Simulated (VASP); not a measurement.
# GaAs, self-consistent run: which settings are enough?

GaAs, Imm2 (no. 44), 2 atoms in the cell. B3LYP; PAW potentials As, Ga_d (PBE set). VASP 6.6.1. The cell is changed on purpose: last atom moved by 0.08 Å along z, cell strained by -1.0% along z.

Wanted: energy within 2 meV/atom; forces within 0.01 eV/Å.

What the run is for: forces; Accuracy asked: standard.

POSCAR:
```
GaAs
1.0
    0.0000000000      2.8268500000      2.7985815000
    2.8268500000      0.0000000000      2.7985815000
    2.8268500000      2.8268500000      0.0000000000
As Ga
1 1
Direct
    0.7500000000      0.7500000000      0.7500000000
    0.0141500300      0.0141500300     -0.0141500300
```

The series start from Plane-wave cutoff (eV): 370; k-point mesh: 4 × 4 × 4; FFT grid for exact exchange (PRECFOCK): Normal; Reduction of the exchange mesh (NKRED): 1; Precision mode (PREC): Accurate; Electronic threshold (eV): 1e-6; Bands in all (NBANDS): 19; Aspherical gradient terms in the spheres (LASPH): yes; Electronic algorithm: ALGO=Normal; Treatment of q = 0 in exact exchange (HFRCUT): HFRCUT=0. Each series keeps the choices made before it, and each single choice may use up half of a tolerance.

## Plane-wave cutoff (eV)

| Plane-wave cutoff (eV) | Energy less reference (meV/atom) | Forces, largest deviation (eV/Å) | Time (s) |
|---|---|---|---|
| 280 | 1.9 | 0.001 | 82 |
| 330 | 0.6 | 0.001 | 82 |
| 370 | 0.8 | 0.000 | 114 |
| 430 | 0.5 | 0.000 | 155 |
| 510 | 0.4 | 0.000 | 169 |
| 640 (reference) | 0.0 | 0.000 | 330 |

## k-point mesh

| k-point mesh | Energy less reference (meV/atom) | Forces, largest deviation (eV/Å) | Time (s) |
|---|---|---|---|
| 2 × 2 × 2 | 1042.8 | 0.076 | 11 |
| 4 × 4 × 4 | 57.3 | 0.011 | 82 |
| 6 × 6 × 6 | 4.1 | 0.002 | 550 |
| 8 × 8 × 8 (reference) | 0.0 | 0.000 | 2532 |

## FFT grid for exact exchange (PRECFOCK)

| FFT grid for exact exchange (PRECFOCK) | Energy less reference (meV/atom) | Forces, largest deviation (eV/Å) | Time (s) |
|---|---|---|---|
| Fast | 0.1 | 0.000 | 1061 |
| Normal (reference) | 0.0 | 0.000 | 2532 |
| Accurate | ran out of time | ran out of time | 3665 |

## Question

The rows run from the loosest to the tightest. For each series: choose the loosest value from which every tighter one stays within half of the tolerance.

## Answer

- Plane-wave cutoff (eV): 330
- k-point mesh: 8 × 8 × 8, the tightest run, since the next looser one is off by more than half of the tolerance (convergence isn't shown beyond it)
- FFT grid for exact exchange (PRECFOCK): Fast

The choices weren't compared together with a run at all the tightest settings, so their joint error isn't shown.

## The input

INCAR.step1:
```
SYSTEM = GaAs
ALGO = Normal
EDIFF = 1E-5
EFERMI = MIDGAP
ENCUT = 330
GGA = PE
GGA_COMPAT = .False.
ISIF = 2
ISMEAR = 0
KPAR = 8
LASPH = .True.
LCHARG = .False.
LREAL = .False.
LWAVE = .True.
NBANDS = 19
NELM = 120
PREC = Accurate
SIGMA = 0.03
```

INCAR.step2, as INCAR.step1 but for:
```
- EDIFF = 1E-5
- GGA = PE
- LWAVE = .True.
+ AEXX = 0.2
+ AGGAC = 0.81
+ AGGAX = 0.72
+ ALDAC = 0.19
+ EDIFF = 1E-6
+ GGA = B3
+ HFRCUT = 0
+ ISTART = 1
+ LHFCALC = .True.
+ LWAVE = .False.
+ PRECFOCK = Fast
```

KPOINTS:
```
Automatic mesh
0
Gamma
  8 8 8
  0 0 0
```

Commands (each step's output is kept before the next begins):
```
cat potpaw_PBE.64/As/POTCAR potpaw_PBE.64/Ga_d/POTCAR > POTCAR
cp INCAR.step1 INCAR
mpirun -np 8 vasp_std > vasp.out
cp INCAR.step2 INCAR
mpirun -np 8 vasp_std > vasp.out
```

The chosen input took VASP 6.6.1 1061 s on 8 cores (Intel Xeon Platinum 8259CL @ 2.50GHz (Skylake/Cascade Lake)), a shared host.

## An input that fails: too few bands

VASP's message: The number of bands is not sufficient to hold all electrons. I am sorry, but this calculation does not make sense. If you want to calculate only selected states, you need to set either EFERMI or EREF. EREF specifies around which energy states are supposed to be calculated. I found NBANDS = 8, NELECT = ….

Changed tags against the starting input:
```
- NELM = 120
- NBANDS = 19
+ NELM = 89
+ NBANDS = 8
```
